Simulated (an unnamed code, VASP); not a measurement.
## Sr27HO27: VASP beside the unnamed code

Wanted: the spread between two codes on one cell, functional and k mesh. The structure shown is the end of the VASP relaxation below.

Main program and level: unnamed code; plane waves, with VASP 6.6.1 beside it; single point at PBEsol.

## (1) The starting structure

The cell holds 55 atoms: 27 Sr, 27 O and 1 H. Cell: a = 10.888 Å, b = 10.888 Å, c = 10.888 Å, α = 60.0°, β = 60.0°, γ = 60.0°. It derives from SrO. Nearest the centre at fractional (0.083, 0.083, 0.083): H55 at 0.03 Å, Sr19 at 2.24 Å, Sr7 at 2.26 Å, Sr3 at 2.26 Å, Sr1 at 2.26 Å, O31 at 2.28 Å, O29 at 2.29 Å, O28 at 2.29 Å.

## (2) VASP: relaxation, PBEsol

This run makes the geometry at which the two programs are then compared.

Lines of VASP's logs that name or quote its potential files are left out.

Contents of INCAR:

```
SYSTEM = Sr27HO27
PREC = Normal
ENCUT = 400
EDIFF = 1E-05
NELM = 120
ISMEAR = 0
SIGMA = 0.05
LREAL = Auto
ALGO = Fast
GGA = PS
ISPIN = 2
MAGMOM = 0 0 0.6 0 0 0 0 0 0 0 0 0 0 0 0 0 0 0 0.6 0 0 0 0 0 0 0 0 0 0 0 0.6 0 0 0 0 0 0 0 0 0 0 0 0 0 0 0 0 0 0 0 0 0 0 0 0.6
LORBIT = 11
LWAVE = True
LCHARG = .FALSE.
KPAR = 4
NCORE = 2
IBRION = 2
NSW = 50
ISIF = 2
EDIFFG = -0.03
POTIM = 0.4
MAXMIX = 40
ISYM = 0
```

Contents of POSCAR:

```
Sr27HO27
1.0
    0.0000000000      7.6989000000      7.6989000000
    7.6989000000      0.0000000000      7.6989000000
    7.6989000000      7.6989000000      0.0000000000
Sr O H
27 27 1
Direct
    0.1674120700      0.1684167700      0.1654064900
    0.1666666700      0.1666666700      0.5000000000
    0.1646001600      0.1659909500      0.8390902900
    0.1666666700      0.5000000000      0.1666666700
    0.1666666700      0.5000000000      0.5000000000
    0.1666666700      0.5000000000      0.8333333300
    0.1676454100      0.8318537400      0.1697502500
    0.1666666700      0.8333333300      0.5000000000
    0.1666666700      0.8333333300      0.8333333300
    0.5000000000      0.1666666700      0.1666666700
    0.5000000000      0.1666666700      0.5000000000
    0.5000000000      0.1666666700      0.8333333300
    0.5000000000      0.5000000000      0.1666666700
    0.5000000000      0.5000000000      0.5000000000
    0.5000000000      0.5000000000      0.8333333300
    0.5000000000      0.8333333300      0.1666666700
    0.5000000000      0.8333333300      0.5000000000
    0.5000000000      0.8333333300      0.8333333300
    0.8374508300      0.1642242000      0.1640888200
    0.8333333300      0.1666666700      0.5000000000
    0.8333333300      0.1666666700      0.8333333300
    0.8333333300      0.5000000000      0.1666666700
    0.8333333300      0.5000000000      0.5000000000
    0.8333333300      0.5000000000      0.8333333300
    0.8333333300      0.8333333300      0.1666666700
    0.8333333300      0.8333333300      0.5000000000
    0.8333333300      0.8333333300      0.8333333300
    0.9983721400      0.9973760300      0.0001566200
    0.0048499000      0.9974147100      0.3309399400
    0.0000000000      0.0000000000      0.6666666700
    0.0027841800      0.3288627300      0.0033507500
    0.0000000000      0.3333333300      0.3333333300
    0.0000000000      0.3333333300      0.6666666700
    0.0000000000      0.6666666700      0.0000000000
    0.0000000000      0.6666666700      0.3333333300
    0.0000000000      0.6666666700      0.6666666700
    0.3373369000      0.9937299800      0.9975019900
    0.3333333300      0.0000000000      0.3333333300
    0.3333333300      0.0000000000      0.6666666700
    0.3333333300      0.3333333300      0.0000000000
    0.3333333300      0.3333333300      0.3333333300
    0.3333333300      0.3333333300      0.6666666700
    0.3333333300      0.6666666700      0.0000000000
    0.3333333300      0.6666666700      0.3333333300
    0.3333333300      0.6666666700      0.6666666700
    0.6666666700      0.0000000000      0.0000000000
    0.6666666700      0.0000000000      0.3333333300
    0.6666666700      0.0000000000      0.6666666700
    0.6666666700      0.3333333300      0.0000000000
    0.6666666700      0.3333333300      0.3333333300
    0.6666666700      0.3333333300      0.6666666700
    0.6666666700      0.6666666700      0.0000000000
    0.6666666700      0.6666666700      0.3333333300
    0.6666666700      0.6666666700      0.6666666700
    0.0874449500      0.0862999000      0.0783015000
```

Contents of KPOINTS:

```
Automatic mesh
0
Gamma
2 2 2
0 0 0
```

The projector-augmented-wave data sets are Sr_sv, O and H (PBE family, release 64).

The run is started by

```
mpirun -np 8 vasp_std
```

Numbers of over 12 decimals in the logs are rounded to 6 here.

Log:

```text
[banner, memory and clock lines left out]
running    8 mpi-ranks, on    1 nodes
[...]
|                                                                             |
|               ----> ADVICE to this user running VASP <----                  |
|                                                                             |
|     You enforced a specific xc type in the INCAR file but a different       |
|     [... a line on the potential file left out ...]
|     I HOPE YOU KNOW WHAT YOU ARE DOING!                                     |
|                                                                             |

 LDA part: xc-table for (Slater+PW92), standard interpolation
 POSCAR, INCAR and KPOINTS ok, starting setup
[...]
entering main loop
       N       E                     dE             d eps       ncg     rms          rms(c)
DAV:   1     0.285315897592E+04    0.28532E+04   -0.19583E+05  8320   0.132E+03
DAV:   2    -0.119408753866E+03   -0.29726E+04   -0.28592E+04 10136   0.350E+02
[...]
4 F= -.34265953E+03 E0= -.34265953E+03  d E =-.192192E-01  mag=     1.0000
[...]
WARNING in EDDRMM: call to ZHEGV failed, returncode =   6  3    211
   5 F= -.34266390E+03 E0= -.34266390E+03  d E =-.235896E-01  mag=     1.0000
[...]
WARNING in EDDRMM: call to ZHEGV failed, returncode =   6  3    213
   6 F= -.34266732E+03 E0= -.34266732E+03  d E =-.341869E-02  mag=     1.0001
[...]
WARNING in EDDRMM: call to ZHEGV failed, returncode =   6  3    168
WARNING in EDDRMM: call to ZHEGV failed, returncode =   6  3    170
WARNING in EDDRMM: call to ZHEGV failed, returncode =   6  3    214
   7 F= -.34266767E+03 E0= -.34266767E+03  d E =-.376846E-02  mag=     1.0000
[...]
WARNING in EDDRMM: call to ZHEGV failed, returncode =   6  3    179
   8 F= -.34266824E+03 E0= -.34266824E+03  d E =-.433813E-02  mag=     1.0000
   9 F= -.34266824E+03 E0= -.34266824E+03  d E =-.434278E-02  mag=     1.0000
  10 F= -.34266893E+03 E0= -.34266893E+03  d E =-.688733E-03  mag=     1.0001
 trial-energy change:   -0.000689  1 .order   -0.000688   -0.000920   -0.000456
 step:   3.3986(harm=  3.3986)  dis= 0.00500  next Energy=  -342.669152 (dE=-0.912E-03)
 reached required accuracy - stopping structural energy minimisation
 writing wavefunctions
```

Parts of OUTCAR (step 2):

```text
  FREE ENERGIE OF THE ION-ELECTRON SYSTEM (eV)
  ---------------------------------------------------
  free  energy   TOTEN  =      -342.6689291968 eV

  energy  without entropy=     -342.6689291968  energy(sigma->0) =     -342.66892920

 reached required accuracy - stopping structural energy minimisation

 magnetization (x)
# of ion       s       p       d       tot
------------------------------------------
    1       -0.000   0.001   0.008   0.008
    2       -0.000  -0.000   0.000   0.000
    3       -0.000   0.001   0.008   0.008
    4       -0.000  -0.000   0.000   0.000
    5       -0.000  -0.000   0.000   0.000
    6        0.000   0.000   0.001   0.002
    7       -0.000   0.001   0.008   0.008
    8        0.000   0.000   0.001   0.001
    9        0.000   0.000   0.001   0.001
   10       -0.000  -0.000   0.000   0.000
   11       -0.000  -0.000   0.000   0.000
   12        0.000   0.000   0.001   0.002
   13       -0.000  -0.000   0.000   0.000
[...]
--------------------------------------------------
tot          0.238   0.396   0.044   0.678
```

The gap is read on the k-mesh alone, so it is an upper bound where the band edges lie off the mesh. The PAW data sets were made with PBE, which is usual practice but a small mismatch for other functionals.

(Continued in part 2 of 2.)

[Lines on the potential files, build, host, timing and source positions are cut from VASP's logs without a mark.]

[Logs are printed without paths, hosts, clocks, repeated set-up lines and the standing remarks that a program may print on its own settings, such as how far it seeks lower states.]

[Hosts, paths, dates, database ids (printed as entryN), source tags and the programs' standing remarks are cut or masked in the printed files.]
